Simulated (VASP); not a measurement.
# Na2SO4 (Thenardite): NMR shieldings, part 2 of 3

Wanted: the shieldings and field gradients at the nuclei of Na2SO4 (Thenardite). The cell has space group Fddd. The start is a cell from a database of measured crystal structures.

VASP 6.6.1, plane waves and PAW; the level of theory is named at each step.

So far. Step 2 (Ground state): The cell has a gap of 4.94 eV on this mesh and a pressure of -2.0 GPa, which holds the misfit of the given cell and coordinates with this functional, and any error of cutoff, mesh and data sets. Forces of up to 0.39 eV/Å remain in these settings, with PBE data sets under LDA.

### 3. Shielding tensors

This step: chemical shifts by linear response (GIPAW), LDA; plane waves and PAW (S, Na_pv, O) (VASP 6.6.1).

LCHIMAG computes the induced currents by linear response. It needs tightly converged orbitals and a cutoff well above the default; LEFG adds the field gradients at no cost.

INCAR

```
SYSTEM = Na2SO4
PREC = Accurate
ENCUT = 520
EDIFF = 1E-08
NELM = 100
ISMEAR = 0
SIGMA = 0.01
LREAL = Auto
ALGO = Normal
GGA = CA
NBANDS = 58
LWAVE = .FALSE.
LCHARG = .FALSE.
KPAR = 8
LCHIMAG = .TRUE.
LEFG = .TRUE.
DQ = 0.001
ICHIBARE = 1
LNMR_SYM_RED = .TRUE.
```

POSCAR

```
Na2SO4
1.0
    0.0000000000      4.9145000000      6.1510000000
    2.9340000000      0.0000000000      6.1510000000
    2.9340000000      4.9145000000      0.0000000000
S Na O
2 4 8
Direct
    0.5000000000      0.5000000000      0.5000000000
    0.7500000000      0.7500000000      0.7500000000
    0.1834000000      0.8166000000      0.1834000000
    0.8166000000      0.1834000000      0.8166000000
    0.0666000000      0.4334000000      0.0666000000
    0.4334000000      0.0666000000      0.4334000000
    0.4891000000      0.3753000000      0.3333000000
    0.8023000000      0.3333000000      0.3753000000
    0.3333000000      0.8023000000      0.4891000000
    0.3753000000      0.4891000000      0.8023000000
    0.7609000000      0.8747000000      0.9167000000
    0.4477000000      0.9167000000      0.8747000000
    0.9167000000      0.4477000000      0.7609000000
    0.8747000000      0.7609000000      0.4477000000
```

KPOINTS

```
Automatic mesh
0
Gamma
4 4 4
0 0 0
```

Potentials, in the order of the species: S, Na_pv and O (LDA family, release 64).

Command:

```console
> mpirun -np 8 vasp_std
```

Output:

```text
[banner, memory and clock lines left out]
running    8 mpi-ranks, on    1 nodes
 distrk:  each k-point on    1 cores,    8 groups
 distr:  one band on    1 cores,    1 groups

 POSCAR found type information on POSCAR S NaO
 POSCAR found :  3 types and      14 ions
 [... a notice as in an earlier step ...]

 LDA part: xc-table for (Slater(with rela. corr.)+CA(PZ))
 , standard interpolation
 POSCAR, INCAR and KPOINTS ok, starting setup
 FFT: planning ... GRIDC
 FFT: planning ... GRID_SOFT
 FFT: planning ... GRID
 WAVECAR not read
 entering main loop
       N       E                     dE             d eps       ncg     rms          rms(c)
DAV:   1     0.109240792757E+04    0.10924E+04   -0.43972E+04  2088   0.171E+03
DAV:   2     0.563075710566E+02   -0.10361E+04   -0.98196E+03  2328   0.472E+02
DAV:   3    -0.918790407018E+02   -0.14819E+03   -0.14601E+03  2256   0.192E+02
DAV:   4    -0.988348760878E+02   -0.69558E+01   -0.68741E+01  2584   0.443E+01
DAV:   5    -0.990575927670E+02   -0.22272E+00   -0.22141E+00  2712   0.779E+00    0.623E+01
DAV:   6    -0.870854434013E+02    0.11972E+02   -0.39498E+01  2880   0.355E+01    0.283E+01
DAV:   7    -0.873429755451E+02   -0.25753E+00   -0.56818E+00  2668   0.101E+01    0.101E+01
DAV:   8    -0.872589239397E+02    0.84052E-01   -0.36051E-01  2760   0.310E+00    0.114E+00
DAV:   9    -0.872503878436E+02    0.85361E-02   -0.50157E-02  2566   0.113E+00    0.425E-01
DAV:  10    -0.872509894317E+02   -0.60159E-03   -0.33098E-03  2444   0.315E-01    0.306E-01
DAV:  11    -0.872510991634E+02   -0.10973E-03   -0.20536E-04  2796   0.735E-02    0.466E-02
DAV:  12    -0.872511110927E+02   -0.11929E-04   -0.39375E-05  2804   0.364E-02    0.202E-02
DAV:  13    -0.872511118795E+02   -0.78683E-06   -0.23066E-06  2652   0.829E-03    0.982E-03
DAV:  14    -0.872511120880E+02   -0.20856E-06   -0.44162E-07  2678   0.419E-03    0.138E-03
DAV:  15    -0.872511120914E+02   -0.33924E-08   -0.53448E-08  2546   0.123E-03
ion   1
     0.0000000     0.0000000     0.0000000    -0.7369953     0.0000000    -0.2755533
     0.0000369     0.0000000     0.0000000    -0.7369953     0.0000000    -0.2755533
     0.0000508     0.0000000     0.0000000    -0.7369953     0.0000000    -0.2755533
     0.0000700     0.0000000     0.0000000    -0.7369953     0.0000000    -0.2755533
     0.0000964     0.0000000     0.0000000    -0.7369953     0.0000000    -0.2755533

     0.0000000     0.0000000     0.0000000    -3.2274342     0.0000000     0.4024630
     0.0000369     0.0000000     0.0000000    -3.2274270     0.0000000     0.4024607
     0.0000508     0.0000000     0.0000000    -3.2274226     0.0000000     0.4024594
     0.0000700     0.0000000     0.0000000    -3.2274154     0.0000000     0.4024571
     0.0000964     0.0000000     0.0000000    -3.2274034     0.0000000     0.4024533

ion   2
     0.0000000     0.0000000     0.0000000    -0.7369953     0.0000000    -0.2755533
     0.0000369     0.0000000     0.0000000    -0.7369953     0.0000000    -0.2755533
     0.0000508     0.0000000     0.0000000    -0.7369953     0.0000000    -0.2755533
     0.0000700     0.0000000     0.0000000    -0.7369953     0.0000000    -0.2755533
     0.0000964     0.0000000     0.0000000    -0.7369953     0.0000000    -0.2755533

     0.0000000     0.0000000     0.0000000    -3.2274342     0.0000000     0.4024630
     0.0000369     0.0000000     0.0000000    -3.2274270     0.0000000     0.4024607
     0.0000508     0.0000000     0.0000000    -3.2274226     0.0000000     0.4024594
     0.0000700     0.0000000     0.0000000    -3.2274154     0.0000000     0.4024571
     0.0000964     0.0000000     0.0000000    -3.2274034     0.0000000     0.4024533

ion   3
     0.0000000     0.0000000    -0.0000000     0.1497348    -0.0040902     0.0607677
     0.0000330     0.0000000    -0.0000000     0.1497348    -0.0040902     0.0607677
     0.0000455     0.0000000    -0.0000000     0.1497348    -0.0040902     0.0607677
     0.0000627     0.0000000    -0.0000000     0.1497348    -0.0040902     0.0607677
     0.0000863     0.0000000    -0.0000000     0.1497348    -0.0040902     0.0607677

     0.0000000     0.0000000     0.0000000     8.4717372     0.1060738     3.2111604
     0.0000330     0.0000000     0.0000000     8.4717306     0.1060737     3.2111579
     0.0000455     0.0000000     0.0000000     8.4717264     0.1060736     3.2111563
     0.0000627     0.0000000     0.0000000     8.4717193     0.1060735     3.2111536
     0.0000863     0.0000000     0.0000000     8.4717074     0.1060734     3.2111491

ion   4
     0.0000000     0.0000000    -0.0000000     0.1497348     0.0040902     0.0607677
     0.0000330     0.0000000    -0.0000000     0.1497348     0.0040902     0.0607677
     0.0000455     0.0000000    -0.0000000     0.1497348     0.0040902     0.0607677
     0.0000627     0.0000000    -0.0000000     0.1497348     0.0040902     0.0607677
     0.0000863     0.0000000    -0.0000000     0.1497348     0.0040902     0.0607677

     0.0000000     0.0000000    -0.0000000     8.4717372    -0.1060738     3.2111604
     0.0000330     0.0000000    -0.0000000     8.4717306    -0.1060737     3.2111579
     0.0000455     0.0000000    -0.0000000     8.4717264    -0.1060736     3.2111563
     0.0000627     0.0000000    -0.0000000     8.4717193    -0.1060735     3.2111536
     0.0000863     0.0000000    -0.0000000     8.4717074    -0.1060734     3.2111491

ion   5
     0.0000000     0.0000000    -0.0000000     0.1497348    -0.0040902     0.0607677
     0.0000330     0.0000000    -0.0000000     0.1497348    -0.0040902     0.0607677
     0.0000455     0.0000000    -0.0000000     0.1497348    -0.0040902     0.0607677
     0.0000627     0.0000000    -0.0000000     0.1497348    -0.0040902     0.0607677
     0.0000863     0.0000000    -0.0000000     0.1497348    -0.0040902     0.0607677

     0.0000000     0.0000000     0.0000000     8.4717372     0.1060738     3.2111604
     0.0000330     0.0000000     0.0000000     8.4717306     0.1060737     3.2111579
     0.0000455     0.0000000     0.0000000     8.4717264     0.1060736     3.2111563
     0.0000627     0.0000000     0.0000000     8.4717193     0.1060735     3.2111536
     0.0000863     0.0000000     0.0000000     8.4717074     0.1060734     3.2111491

ion   6
     0.0000000     0.0000000    -0.0000000     0.1497348     0.0040902     0.0607677
     0.0000330     0.0000000    -0.0000000     0.1497348     0.0040902     0.0607677
     0.0000455     0.0000000    -0.0000000     0.1497348     0.0040902     0.0607677
     0.0000627     0.0000000    -0.0000000     0.1497348     0.0040902     0.0607677
     0.0000863     0.0000000    -0.0000000     0.1497348     0.0040902     0.0607677

[...]
RMM:   3    -0.275346373747E+03   -0.89486E+00   -0.28093E+00  3824   0.688E+00
RMM:   4    -0.275407835307E+03   -0.61462E-01   -0.21053E-01  3984   0.149E+00
RMM:   5    -0.275412236119E+03   -0.44008E-02   -0.85289E-03  3868   0.329E-01
RMM:   6    -0.275412494166E+03   -0.25805E-03   -0.84296E-04  4061   0.807E-02
RMM:   7    -0.275412518851E+03   -0.24685E-04   -0.54674E-05  3857   0.203E-02
RMM:   8    -0.275412520809E+03   -0.19576E-05   -0.46337E-06  3925   0.586E-03
RMM:   9    -0.275412521002E+03   -0.19365E-06   -0.53155E-07  3130   0.166E-03
RMM:  10    -0.275412521023E+03   -0.20379E-07   -0.31149E-08  2501   0.538E-04
RMM:  11    -0.275412521024E+03   -0.15498E-08   -0.46702E-09  1817   0.245E-04
BDIR= 3  IDIR= 1  IQ=  0
DAV:   1    -0.186103625305E+04   -0.18610E+04   -0.41506E-09  1668   0.365E-04
DAV:   2    -0.186103625305E+04   -0.13051E-09   -0.68878E-10  1446   0.189E-04
       N       E                     dE             d eps       ncg     rms
RMM:   1    -0.263581770788E+03   -0.26358E+03   -0.12512E+03  3229   0.103E+02
RMM:   2    -0.274444732611E+03   -0.10863E+02   -0.47009E+01  3821   0.229E+01
RMM:   3    -0.275339500927E+03   -0.89477E+00   -0.28084E+00  3821   0.687E+00
RMM:   4    -0.275400987091E+03   -0.61486E-01   -0.21068E-01  3982   0.149E+00
RMM:   5    -0.275405392077E+03   -0.44050E-02   -0.85297E-03  3865   0.329E-01
RMM:   6    -0.275405651766E+03   -0.25969E-03   -0.85646E-04  4058   0.807E-02
RMM:   7    -0.275405675429E+03   -0.23662E-04   -0.50947E-05  3850   0.200E-02
RMM:   8    -0.275405677217E+03   -0.17881E-05   -0.43931E-06  3916   0.576E-03
RMM:   9    -0.275405677391E+03   -0.17421E-06   -0.46921E-07  3124   0.162E-03
RMM:  10    -0.275405677408E+03   -0.17393E-07   -0.29447E-08  2489   0.527E-04
RMM:  11    -0.275405677410E+03   -0.14210E-08   -0.41401E-09  1807   0.242E-04
BDIR= 3  IDIR= 1  IQ=  1
DAV:   1    -0.186103869913E+04   -0.18610E+04   -0.79881E-02  2368   0.114E+00
DAV:   2    -0.186103909614E+04   -0.39701E-03   -0.39701E-03  2508   0.298E-01
DAV:   3    -0.186103910539E+04   -0.92502E-05   -0.92500E-05  2810   0.491E-02
DAV:   4    -0.186103910563E+04   -0.24755E-06   -0.24778E-06  2600   0.709E-03
DAV:   5    -0.186103910564E+04   -0.10111E-07   -0.10140E-07  2342   0.145E-03
DAV:   6    -0.186103910565E+04   -0.47703E-09   -0.34548E-09  1694   0.296E-04
       N       E                     dE             d eps       ncg     rms
RMM:   1    -0.263575437606E+03   -0.26358E+03   -0.12511E+03  3229   0.103E+02
RMM:   2    -0.274436529914E+03   -0.10861E+02   -0.46995E+01  3821   0.228E+01
RMM:   3    -0.275331231812E+03   -0.89470E+00   -0.28077E+00  3824   0.687E+00
RMM:   4    -0.275392739322E+03   -0.61508E-01   -0.21077E-01  3983   0.149E+00
RMM:   5    -0.275397159215E+03   -0.44199E-02   -0.86065E-03  3867   0.331E-01
RMM:   6    -0.275397420418E+03   -0.26120E-03   -0.86059E-04  4062   0.809E-02
RMM:   7    -0.275397444239E+03   -0.23820E-04   -0.51573E-05  3857   0.202E-02
RMM:   8    -0.275397446052E+03   -0.18137E-05   -0.44452E-06  3923   0.579E-03
RMM:   9    -0.275397446233E+03   -0.18050E-06   -0.51412E-07  3133   0.162E-03
RMM:  10    -0.275397446247E+03   -0.14310E-07   -0.28746E-08  2496   0.523E-04
RMM:  11    -0.275397446248E+03   -0.13359E-08   -0.37607E-09  1813   0.241E-04
BDIR= 3  IDIR= 2  IQ= -1
DAV:   1    -0.186102823359E+04   -0.18610E+04   -0.78765E-02  2318   0.114E+00
DAV:   2    -0.186102863246E+04   -0.39887E-03   -0.39887E-03  2514   0.299E-01
DAV:   3    -0.186102864105E+04   -0.85868E-05   -0.85870E-05  2708   0.483E-02
DAV:   4    -0.186102864129E+04   -0.24005E-06   -0.23991E-06  2562   0.702E-03
DAV:   5    -0.186102864130E+04   -0.12760E-07   -0.12691E-07  2444   0.158E-03
DAV:   6    -0.186102864130E+04   -0.14006E-09   -0.30001E-09  1714   0.274E-04
       N       E                     dE             d eps       ncg     rms
RMM:   1    -0.263469101458E+03   -0.26347E+03   -0.12158E+03  3149   0.103E+02
RMM:   2    -0.274229808431E+03   -0.10761E+02   -0.47354E+01  3776   0.230E+01
RMM:   3    -0.275255686157E+03   -0.10259E+01   -0.31323E+00  3854   0.707E+00
RMM:   4    -0.275334326856E+03   -0.78641E-01   -0.28088E-01  3921   0.158E+00
RMM:   5    -0.275340365357E+03   -0.60385E-02   -0.11997E-02  3866   0.414E-01
RMM:   6    -0.275340723870E+03   -0.35851E-03   -0.11385E-03  4013   0.953E-02
RMM:   7    -0.275340759248E+03   -0.35379E-04   -0.83619E-05  3856   0.260E-02
RMM:   8    -0.275340762301E+03   -0.30528E-05   -0.79040E-06  3894   0.750E-03
RMM:   9    -0.275340762596E+03   -0.29503E-06   -0.79662E-07  3191   0.210E-03
RMM:  10    -0.275340762625E+03   -0.29468E-07   -0.58494E-08  2627   0.670E-04
RMM:  11    -0.275340762628E+03   -0.24247E-08   -0.75620E-09  1923   0.271E-04
BDIR= 3  IDIR= 2  IQ=  0
DAV:   1    -0.186103625305E+04   -0.18610E+04   -0.41520E-09  1668   0.365E-04
DAV:   2    -0.186103625305E+04   -0.87766E-10   -0.69088E-10  1446   0.189E-04
       N       E                     dE             d eps       ncg     rms
RMM:   1    -0.263461120489E+03   -0.26346E+03   -0.12157E+03  3149   0.103E+02
RMM:   2    -0.274215909663E+03   -0.10755E+02   -0.47321E+01  3775   0.230E+01
RMM:   3    -0.275240500747E+03   -0.10246E+01   -0.31299E+00  3853   0.707E+00
RMM:   4    -0.275318941371E+03   -0.78441E-01   -0.28002E-01  3918   0.158E+00
RMM:   5    -0.275324961481E+03   -0.60201E-02   -0.11990E-02  3860   0.414E-01
RMM:   6    -0.275325318570E+03   -0.35709E-03   -0.11328E-03  3999   0.951E-02
RMM:   7    -0.275325353846E+03   -0.35276E-04   -0.83702E-05  3842   0.260E-02
RMM:   8    -0.275325356896E+03   -0.30502E-05   -0.78673E-06  3882   0.749E-03
RMM:   9    -0.275325357190E+03   -0.29367E-06   -0.79366E-07  3178   0.209E-03
RMM:  10    -0.275325357219E+03   -0.29301E-07   -0.58019E-08  2616   0.668E-04
RMM:  11    -0.275325357221E+03   -0.24068E-08   -0.74979E-09  1914   0.270E-04
BDIR= 3  IDIR= 2  IQ=  1
DAV:   1    -0.186104345680E+04   -0.18610E+04   -0.78764E-02  2318   0.114E+00
DAV:   2    -0.186104385565E+04   -0.39886E-03   -0.39886E-03  2522   0.299E-01
DAV:   3    -0.186104386425E+04   -0.85970E-05   -0.85968E-05  2742   0.483E-02
DAV:   4    -0.186104386448E+04   -0.22596E-06   -0.22597E-06  2570   0.685E-03
DAV:   5    -0.186104386449E+04   -0.11437E-07   -0.11587E-07  2352   0.154E-03
DAV:   6    -0.186104386449E+04   -0.35925E-09   -0.35661E-09  1738   0.289E-04
       N       E                     dE             d eps       ncg     rms
RMM:   1    -0.263457912206E+03   -0.26346E+03   -0.12157E+03  3150   0.103E+02
RMM:   2    -0.274201253948E+03   -0.10743E+02   -0.47261E+01  3776   0.229E+01
RMM:   3    -0.275223924226E+03   -0.10227E+01   -0.31269E+00  3854   0.707E+00
RMM:   4    -0.275302167741E+03   -0.78244E-01   -0.27918E-01  3921   0.158E+00
RMM:   5    -0.275308168516E+03   -0.60008E-02   -0.11976E-02  3867   0.413E-01
RMM:   6    -0.275308524179E+03   -0.35566E-03   -0.11275E-03  4011   0.950E-02
RMM:   7    -0.275308559347E+03   -0.35169E-04   -0.83531E-05  3857   0.260E-02
RMM:   8    -0.275308562391E+03   -0.30433E-05   -0.78519E-06  3892   0.748E-03
RMM:   9    -0.275308562683E+03   -0.29252E-06   -0.78975E-07  3186   0.209E-03
RMM:  10    -0.275308562712E+03   -0.29015E-07   -0.56419E-08  2622   0.667E-04
RMM:  11    -0.275308562715E+03   -0.25040E-08   -0.76270E-09  1926   0.272E-04
       N       E                     dE             d eps       ncg     rms
RLQ:   1    -0.571083358033E+01   -0.57108E+01   -0.21128E+02  2860   0.750E+01
RLQ:   2    -0.598283810870E+01   -0.27200E+00   -0.49058E-01  3633   0.206E+00
RLQ:   3    -0.600050572078E+01   -0.17668E-01   -0.47021E-02  3867   0.588E-01
RLQ:   4    -0.600196750885E+01   -0.14618E-02   -0.32127E-03  3840   0.138E-01
RLQ:   5    -0.600209049362E+01   -0.12298E-03   -0.37474E-04  3943   0.419E-02
RLQ:   6    -0.600210180056E+01   -0.11307E-04   -0.20802E-05  3862   0.107E-02
RLQ:   7    -0.600210252479E+01   -0.72423E-06   -0.23778E-06  3621   0.330E-03
RLQ:   8    -0.600210259491E+01   -0.70122E-07   -0.15107E-07  3010   0.919E-04
RLQ:   9    -0.600210260183E+01   -0.69179E-08   -0.22106E-08  2115   0.344E-04
```

Run time: 15 min. Hardware: 8 MPI ranks of Intel Xeon 6975P-C (Granite Rapids), shared host; peak memory 7.6 GiB.

[end of part 2 of 3]

[Lines on the potential files, build, host, timing and source positions are cut from VASP's logs without a mark.]

[Logs are printed without paths, hosts, clocks, repeated set-up lines and the standing remarks that a program may print on its own settings, such as how far it seeks lower states.]

[Hosts, paths, dates, database ids (printed as entryN), source tags and the programs' standing remarks are cut or masked in the printed files.]
